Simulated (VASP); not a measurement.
# Hf5Pb (P4/mmm) in VASP: notebook

Runs on Hf5Pb. Level: PBEsol. Tasks: single point.

Everything below comes from runs of VASP 6.6.1. Logs are shortened: lines on timing, memory, paths and dates and some standing lists are left out, and cuts for length are marked.

### Step 1. The cell of the first run

The structure is tetragonal, space group P4/mmm (No. 123). Conventional cell: a = 3.187 Å, b = 3.187 Å, c = 13.498 Å, α = 90.00°, β = 90.00°, γ = 90.00°. Hf (site symmetry 4mm) has 12 Hf at 3.11 to 3.19 Å within 4.1 Å. Within 4.1 Å of Hf (site symmetry 4mm) lie 8 Hf at 3.11 to 3.19 Å and 4 Pb at 3.27 Å. Within 4.2 Å of Hf (site symmetry 4/mmm) lie 12 Hf at 3.17 to 3.19 Å. Pb (site symmetry 4/mmm) has 4 Pb at 3.19 Å and 8 Hf at 3.27 Å within 4.2 Å.

### Step 2. Single point, PBEsol

File INCAR:

```
PREC = Accurate
ENCUT = 520
EDIFF = 1E-7
ISMEAR = -1
SIGMA = 0.1
LREAL = False
LASPH = True
NELM = 80
ALGO = Normal
ISIF = 2
LWAVE = False
LCHARG = False
GGA = PS
NBANDS = 41
```

File KPOINTS:

```
regular mesh
0
Gamma
  2 2 1
```

File POSCAR:

```
Hf5Pb
1.0
    3.1866363800      0.0000000000      0.0000000000
    0.0000000000      3.1866363800      0.0000000000
    0.0000000000      0.0000000000     13.4984895500
Hf Pb
5 1
Direct
    0.5000000000      0.5000000000      0.3344822800
    0.5000000000      0.5000000000      0.6655177200
    0.0000000000      0.0000000000      0.1759868000
    0.0000000000      0.0000000000      0.8240132000
    0.0000000000      0.0000000000      0.5000000000
    0.5000000000      0.5000000000      0.0000000000
```

Potentials or basis: VASP PAW PBE potentials, release 64 (Hf_pv, Pb_d).

The run is started by

```sh
cat potpaw_PBE.64/Hf_pv/POTCAR potpaw_PBE.64/Pb_d/POTCAR > POTCAR
mpirun -np 1 vasp_std > vasp.out
```

OUTCAR:

```text
PREC = Accurate
   ENCUT = 520
   EDIFF = 1E-7
   ISMEAR = -1
   LREAL = False
   LASPH = True
   NELM = 80
   ISIF = 2
   GGA = PS

 ion  position               nearest neighbor table
   1  0.500  0.500  0.334-   3 3.11   3 3.11   3 3.11   3 3.11   5 3.17   5 3.17   5 3.17   5 3.17

   2  0.500  0.500  0.666-   4 3.11   4 3.11   4 3.11   4 3.11   5 3.17   5 3.17   5 3.17   5 3.17

   3  0.000  0.000  0.176-   1 3.11   1 3.11   1 3.11   1 3.11   6 3.27   6 3.27   6 3.27   6 3.27

   4  0.000  0.000  0.824-   2 3.11   2 3.11   2 3.11   2 3.11   6 3.27   6 3.27   6 3.27   6 3.27

   5  0.000  0.000  0.500-   1 3.17   2 3.17   1 3.17   2 3.17   1 3.17   2 3.17   1 3.17   2 3.17

   6  0.500  0.500  0.000-   3 3.27   4 3.27   3 3.27   4 3.27   3 3.27   4 3.27   3 3.27   4 3.27

  LATTYP: Found a simple tetragonal cell.
 ALAT       =     3.1866363800
 C/A-ratio  =     4.2359679425

  Lattice vectors:

 A1 = (   3.1866363800,   0.0000000000,   0.0000000000)
 A2 = (   0.0000000000,   3.1866363800,   0.0000000000)
 A3 = (   0.0000000000,   0.0000000000,  13.4984895500)

Analysis of symmetry for initial positions (statically):
=====================================================================
 Subroutine PRICEL returns:
 Original cell was already a primitive cell.

 Routine SETGRP: Setting up the symmetry group for a
 simple tetragonal supercell.

 Subroutine GETGRP returns: Found 16 space group operations
 (whereof 16 operations were pure point group operations)
 out of a pool of 16 trial point group operations.

The static configuration has the point symmetry D_4h.

Analysis of symmetry for dynamics (positions and initial velocities):
=====================================================================
 Subroutine PRICEL returns:
 Original cell was already a primitive cell.

 Routine SETGRP: Setting up the symmetry group for a
 simple tetragonal supercell.

 Subroutine GETGRP returns: Found 16 space group operations
 (whereof 16 operations were pure point group operations)
 out of a pool of 16 trial point group operations.

The dynamic configuration has the point symmetry D_4h.

 Subroutine INISYM returns: Found 16 space group operations
 (whereof 16 operations are pure point group operations),
 and found     1 'primitive' translations

----------------------------------------------------------------------------------------

                                     Primitive cell

  volume of cell :     137.0725

  direct lattice vectors                    reciprocal lattice vectors
     3.186636380  0.000000000  0.000000000     0.313810514  0.000000000  0.000000000
     0.000000000  3.186636380  0.000000000     0.000000000  0.313810514  0.000000000
     0.000000000  0.000000000 13.498489550     0.000000000  0.000000000  0.074082363

  length of vectors
     3.186636380  3.186636380 13.498489550     0.313810514  0.313810514  0.074082363

  position of ions in fractional coordinates (direct lattice)
     0.500000000  0.500000000  0.334482280
     0.500000000  0.500000000  0.665517720
     0.000000000  0.000000000  0.175986800
     0.000000000  0.000000000  0.824013200
     0.000000000  0.000000000  0.500000000
     0.500000000  0.500000000  0.000000000

  ion indices of the primitive-cell ions
   primitive index   ion index
                 1           1
                 2           2
                 3           3
                 4           4
                 5           5
                 6           6

----------------------------------------------------------------------------------------

 KPOINTS: regular mesh

Automatic generation of k-mesh.
 Grid dimensions read from file:
 generate k-points for:    2    2    1

 Generating k-lattice:

  Cartesian coordinates                     Fractional coordinates (reciprocal lattice)
     0.156905257  0.000000000  0.000000000     0.500000000  0.000000000  0.000000000
     0.000000000  0.156905257  0.000000000     0.000000000  0.500000000  0.000000000
     0.000000000  0.000000000  0.074082363     0.000000000  0.000000000  1.000000000

  Length of vectors
     0.156905257  0.156905257  0.074082363

  Shift w.r.t. Gamma in fractional coordinates (k-lattice)
     0.000000000  0.000000000  0.000000000

 Subroutine IBZKPT returns following result:
 ===========================================

 Found      3 irreducible k-points:

 Following reciprocal coordinates:
            Coordinates               Weight
  0.000000  0.000000  0.000000      1.000000
  0.500000  0.000000  0.000000      2.000000
  0.500000  0.500000  0.000000      1.000000
   k-points           NKPTS =      3   k-points in BZ     NKDIM =      3   number of bands    NBANDS=     41
   number of dos      NEDOS =    301   number of ions     NIONS =      6
   total plane-waves  NPLWV =  57600
   dimension x,y,z NGX =    24 NGY =   24 NGZ =  100
   dimension x,y,z NGXF=    48 NGYF=   48 NGZF=  200
   ions per type =               5   1
   NGX,Y,Z   is equivalent  to a cutoff of  12.52, 12.52, 12.32 a.u.
   NGXF,Y,Z  is equivalent  to a cutoff of  25.04, 25.04, 24.63 a.u.
 SYSTEM =  unknown system
   PREC   = accura    normal or accurate (medium, high low for compatibility)
   ISTART =      0    job   : 0-new  1-cont  2-samecut
   ICHARG =      2    charge: 1-file 2-atom 10-const
   ISPIN  =      1    spin polarized calculation?
   LNONCOLLINEAR =      F non collinear calculations
   LSORBIT =      F    spin-orbit coupling
   LASPH  =      T    aspherical Exc in radial PAW
   ENCUT  =  520.0 eV  38.22 Ry    6.18 a.u.   5.93  5.93 25.10*2*pi/ulx,y,z
   NELM   =     80;   NELMIN=  2; NELMDL= -5     # of ELM steps
   EDIFF  = 0.1E-06   stopping-criterion for ELM
   LREAL  =      F    real-space projection
   EDIFFG = 0.1E-05   stopping-criterion for IOM
   NSW    =      0    number of steps for IOM
   IBRION =     -1    ionic relax: 0-MD 1-quasi-New 2-CG
   NFREE  =      0    steps in history (QN), initial steepest desc. (CG)
   ISIF   =      2    stress and relaxation
   ISYM   =      2    0-nonsym 1-usesym 2-fastsym
   POTIM  = 0.5000    time-step for ionic-motion
   TEBEG  =    0.0;   TEEND  =   0.0 temperature during run
   PSTRESS=    0.0 pullay stress
   NELECT =      64.0000    total number of electrons
   NUPDOWN=      -1.0000    fix difference up-down
   EMIN   =  10.00;   EMAX   =-10.00  energy-range for DOS
   EFERMI =   0.00;   METHOD = LEGACY
   ISMEAR =    -1;   SIGMA  =   0.10  broadening in eV -4-tet -1-fermi 0-gaus
   EFERMI_NEDOS =   21; number of points for ismear=-14 and -15
   IALGO  =     38    algorithm
   IMIX   =      4    mixing-type and parameters
     AMIX     =   0.40;   BMIX     =  1.00
     AMIX_MAG =   1.60;   BMIX_MAG =  1.00
  volume/ion in A,a.u.               =      22.85       154.17
  Fermi-wavevector in a.u.,A,eV,Ry     =   1.270042  2.400031 21.946289  1.613007
  Thomas-Fermi vector in A             =   2.403051
   LORBIT       =      0    0 simple, 1 ext, 2 COOP (PROOUT), +10 PAW based schemes
   GGA     = PS    functional components
   LHFCALC =     F    Hartree Fock is set to
   AEXX    =    0.0000 exact exchange contribution
   IVDW    =     0    specifies the selected vdW correction
   LEPSILON=     F    determine dielectric tensor
   LRPA    =     F    only Hartree local field effects (RPA)
 non-spin polarized calculation
  energy-cutoff  :      520.00
  volume of cell :      137.07
 maximum number of plane-waves:      3744
 NGX is ok and might be reduce to    24
   NGX = 11   NGY = 11   NGZ = 51

 number of electron      63.9999998 magnetization

 Free energy of the ion-electron system (eV)
  ---------------------------------------------------
  ext. energy  EPLUGINS =         0.00000000
  ---------------------------------------------------
  free energy    TOTEN  =       -59.27014056 eV

  energy without entropy =      -59.10119353  energy(sigma->0) =      -59.18566705

 E-fermi :   5.7022     XC(G=0): -11.3678

 val. band max:        5.4732602318   @ k =   0.5000   0.0000   0.0000
 cond. band min:       5.7067933445   @ k =   0.0000   0.0000   0.0000
 fundamental gap:      0.2335331127
 Fermi energy:         5.7021766154

 k-point     1 :       0.0000    0.0000    0.0000
  band No.  band energies     occupation
      1     -25.4331      2.00000
      2     -25.4122      2.00000
      3     -25.0829      2.00000
      4     -25.0021      2.00000
      5     -25.0021      2.00000
      6     -24.9965      2.00000
[... 33 lines left out ...]
     40       8.4742      0.00000
     41       8.4742      0.00000

 k-point     2 :       0.5000    0.0000    0.0000
  band No.  band energies     occupation
      1     -25.4670      2.00000
      2     -25.4588      2.00000
      3     -25.4373      2.00000
      4     -25.4317      2.00000
      5     -25.1491      2.00000
      6     -25.1055      2.00000
[... 33 lines left out ...]
     40       7.1316      0.00000
     41       7.7936      0.00000

 k-point     3 :       0.5000    0.5000    0.0000
  band No.  band energies     occupation
      1     -25.4153      2.00000
      2     -25.4153      2.00000
      3     -25.3978      2.00000
      4     -25.3978      2.00000
      5     -25.2051      2.00000
      6     -25.2022      2.00000
[... 33 lines left out ...]
     40       8.1276      0.00000
     41       8.4534      0.00000

------------------------ aborting loop because EDIFF is reached ----------------------------------------

  FORCE on cell =-STRESS in cart. coord.  units (eV):
  Direction    XX          YY          ZZ          XY          YZ          ZX
  --------------------------------------------------------------------------------------
  -------------------------------------------------------------------------------------
  Total      -11.2984212    -11.2984212      3.5110619      0.0000000     -0.0000000      0.0000000
  in kB     -132.0620849   -132.0620849     41.0391985      0.0000000     -0.0000000      0.0000000
  external PRESSURE =     -74.3616571 kB  Pullay stress =       0.0000000 kB

 VOLUME and BASIS-vectors are now :
 -----------------------------------------------------------------------------
  energy-cutoff  :      520.00
  volume of cell :      137.07
      direct lattice vectors                 reciprocal lattice vectors
     3.186636380  0.000000000  0.000000000     0.313810514  0.000000000  0.000000000
     0.000000000  3.186636380  0.000000000     0.000000000  0.313810514  0.000000000
     0.000000000  0.000000000 13.498489550     0.000000000  0.000000000  0.074082363

 POSITION                                       TOTAL-FORCE (eV/Angst)
 -----------------------------------------------------------------------------------
      1.59332      1.59332      4.51501         0.000000      0.000000     -0.119339
      1.59332      1.59332      8.98348         0.000000      0.000000      0.119339
      0.00000      0.00000      2.37556         0.000000     -0.000000      0.611986
      0.00000      0.00000     11.12293         0.000000     -0.000000     -0.611986
      0.00000      0.00000      6.74924         0.000000      0.000000      0.000000
      1.59332      1.59332      0.00000         0.000000      0.000000      0.000000
 -----------------------------------------------------------------------------------
    total drift:                                0.000000     -0.000000     -0.000000

  FREE ENERGIE OF THE ION-ELECTRON SYSTEM (eV)
  ---------------------------------------------------
  free  energy   TOTEN  =       -59.2701405573 eV

  energy  without entropy=      -59.1011935340  energy(sigma->0) =      -59.18566705
```

Wall time 38 s (1 thread of Intel Xeon Platinum 8259CL at 2.50GHz (Skylake/Cascade Lake), shared host); peak memory 0.22 GiB.

Results:

| Quantity | Value |
| --- | --- |
| Free energy | -59.2701 eV |
| Pressure | -7.4 GPa |
| Largest force | 0.612 eV/Å |
| Band gap on the k mesh | zero (bands 32 and 33 overlap by 1.39 eV) |

Forces in eV/Å, atoms in the order of the input:
```
Hf   0.000  0.000 -0.119
Hf   0.000  0.000  0.119
Hf   0.000  0.000  0.612
Hf   0.000  0.000 -0.612
Hf   0.000  0.000  0.000
Pb   0.000  0.000  0.000
```

Stress tensor (GPa, compression positive):
```
-13.21   0.00   0.00
  0.00 -13.21   0.00
  0.00   0.00   4.10
```

Levels at points of the mesh, in eV from the Fermi level:
```csv
k point,band 28,band 29,band 30,band 31,band 32,band 33,band 34,band 35,band 36,band 37
"(0.00, 0.00, 0.00)",-1.91,-1.14,-0.97,0.00,0.90,1.23,1.23,1.37,1.41,1.41
"(0.50, 0.00, 0.00)",-2.01,-0.28,-0.26,-0.25,-0.23,0.34,0.38,0.66,0.92,0.93
"(0.50, 0.50, 0.00)",-2.13,-2.13,-1.25,-1.09,-1.09,-0.49,-0.49,0.83,1.45,1.45
```

Caveat: the k points lie up to 0.99 Å⁻¹ apart, too coarse for converged energies and pressures of a metal; the PAW data sets were made with another functional, which shifts forces and pressure a little; spin-orbit coupling is left out, which moves the levels of the heavy elements.

### Step 3. Single point, PBEsol

File INCAR:

```
SYSTEM = Hf5Pb
PREC = Accurate
ENCUT = 520
EDIFF = 1E-6
ISMEAR = -1
SIGMA = 0.1
LREAL = .FALSE.
LASPH = .TRUE.
NELM = 80
ALGO = Normal
ISIF = 2
LWAVE = .FALSE.
LCHARG = .FALSE.
GGA = PS
NBANDS = 41
```

File KPOINTS:

```
Automatic mesh
0
G
  3 3 1
  0 0 0
```

POSCAR is that of step 2.

Potentials or basis: VASP PAW PBE potentials, release 64 (Hf_pv, Pb_d).

The run is started by

```sh
cat potpaw_PBE.64/Hf_pv/POTCAR potpaw_PBE.64/Pb_d/POTCAR > POTCAR
mpirun -np 1 vasp_std > vasp.out
```

OUTCAR:

```text
SYSTEM = Hf5Pb
   PREC = Accurate
   ENCUT = 520
   EDIFF = 1E-6
   ISMEAR = -1
   LREAL = .FALSE.
   LASPH = .TRUE.
   NELM = 80
   ISIF = 2
   GGA = PS

 ion  position               nearest neighbor table
   1  0.500  0.500  0.334-   3 3.11   3 3.11   3 3.11   3 3.11   5 3.17   5 3.17   5 3.17   5 3.17

   2  0.500  0.500  0.666-   4 3.11   4 3.11   4 3.11   4 3.11   5 3.17   5 3.17   5 3.17   5 3.17

   3  0.000  0.000  0.176-   1 3.11   1 3.11   1 3.11   1 3.11   6 3.27   6 3.27   6 3.27   6 3.27

   4  0.000  0.000  0.824-   2 3.11   2 3.11   2 3.11   2 3.11   6 3.27   6 3.27   6 3.27   6 3.27

   5  0.000  0.000  0.500-   1 3.17   2 3.17   1 3.17   2 3.17   1 3.17   2 3.17   1 3.17   2 3.17

   6  0.500  0.500  0.000-   3 3.27   4 3.27   3 3.27   4 3.27   3 3.27   4 3.27   3 3.27   4 3.27

  LATTYP: Found a simple tetragonal cell.
 ALAT       =     3.1866363800
 C/A-ratio  =     4.2359679425

  Lattice vectors:

 A1 = (   3.1866363800,   0.0000000000,   0.0000000000)
[... 161 lines left out ...]
  energy without entropy =      -56.59029157  energy(sigma->0) =      -56.69136529

 E-fermi :   5.4986     XC(G=0): -11.3741

 val. band max:        5.4437409555   @ k =   0.3333   0.0000   0.0000
 cond. band min:       5.6519161751   @ k =   0.0000   0.0000   0.0000
 fundamental gap:      0.2081752196
 Fermi energy:         5.4985594199

 k-point     1 :       0.0000    0.0000    0.0000
  band No.  band energies     occupation
      1     -25.3841      2.00000
      2     -25.3725      2.00000
      3     -25.1309      2.00000
      4     -25.1309      2.00000
      5     -25.1301      2.00000
      6     -25.1301      2.00000
[... 121 lines left out ...]
     40       8.3251      0.00000
     41       8.7132      0.00000

------------------------ aborting loop because EDIFF is reached ----------------------------------------

  FORCE on cell =-STRESS in cart. coord.  units (eV):
  Direction    XX          YY          ZZ          XY          YZ          ZX
  --------------------------------------------------------------------------------------
  -------------------------------------------------------------------------------------
  Total       -2.4011365     -2.4011365     -4.4981199      0.0000000     -0.0000000      0.0000000
  in kB      -28.0657877    -28.0657877    -52.5764695      0.0000000     -0.0000000      0.0000000
  external PRESSURE =     -36.2360149 kB  Pullay stress =       0.0000000 kB

 VOLUME and BASIS-vectors are now :
 -----------------------------------------------------------------------------
  energy-cutoff  :      520.00
  volume of cell :      137.07
      direct lattice vectors                 reciprocal lattice vectors
     3.186636380  0.000000000  0.000000000     0.313810514  0.000000000  0.000000000
     0.000000000  3.186636380  0.000000000     0.000000000  0.313810514  0.000000000
     0.000000000  0.000000000 13.498489550     0.000000000  0.000000000  0.074082363

 POSITION                                       TOTAL-FORCE (eV/Angst)
 -----------------------------------------------------------------------------------
      1.59332      1.59332      4.51501        -0.000000     -0.000000      0.286764
      1.59332      1.59332      8.98348        -0.000000      0.000000     -0.286764
      0.00000      0.00000      2.37556        -0.000000     -0.000000     -0.606522
      0.00000      0.00000     11.12293         0.000000     -0.000000      0.606522
      0.00000      0.00000      6.74924        -0.000000      0.000000      0.000000
      1.59332      1.59332      0.00000        -0.000000      0.000000      0.000000
 -----------------------------------------------------------------------------------
    total drift:                                0.000000     -0.000000     -0.000000

  FREE ENERGIE OF THE ION-ELECTRON SYSTEM (eV)
  ---------------------------------------------------
  free  energy   TOTEN  =       -56.7924390116 eV

  energy  without entropy=      -56.5902915651  energy(sigma->0) =      -56.69136529
```

stdout:

```text
POSCAR found type information on POSCAR HfPb
 POSCAR found :  2 types and       6 ions
 scaLAPACK will be used
 -----------------------------------------------------------------------------
|                                                                             |
|                                                                             |
|     You enforced a specific xc type in the INCAR file but a different       |
|     I HOPE YOU KNOW WHAT YOU ARE DOING!                                     |
|                                                                             |
 -----------------------------------------------------------------------------

 LDA part: xc-table for (Slater+PW92), standard interpolation
 POSCAR, INCAR and KPOINTS ok, starting setup
 FFT: planning ... GRIDC
 FFT: planning ... GRID_SOFT
 FFT: planning ... GRID
 WAVECAR not read
 entering main loop
```

It took 37 s on 1 thread of Intel Xeon Platinum 8259CL at 2.50GHz (Skylake/Cascade Lake), shared host; peak memory 0.22 GiB.

What came out:

- Free energy: -56.7924 eV
- Pressure: -3.6 GPa
- Largest force: 0.607 eV/Å
- Band gap on the k mesh: zero (bands 32 and 33 overlap by 1.32 eV)

Forces on the atoms (eV/Å):
```
Hf   0.000  0.000  0.287
Hf   0.000  0.000 -0.287
Hf   0.000  0.000 -0.607
Hf   0.000  0.000  0.607
Hf   0.000  0.000  0.000
Pb   0.000  0.000  0.000
```

Levels at points of the mesh, in eV from the Fermi level:
```tsv
k point	band 29	band 30	band 31	band 32	band 33	band 34	band 35	band 36
(0.00, 0.00, 0.00)	-0.92	-0.91	0.15	1.05	1.47	1.47	1.58	1.66
```

Caveat: the k points lie up to 0.66 Å⁻¹ apart, too coarse for converged energies and pressures of a metal; the PAW data sets were made with another functional, which shifts forces and pressure a little; spin-orbit coupling is left out, which moves the levels of the heavy elements.

The gap in the log of VASP goes by the Fermi energy; the results here count the filled bands.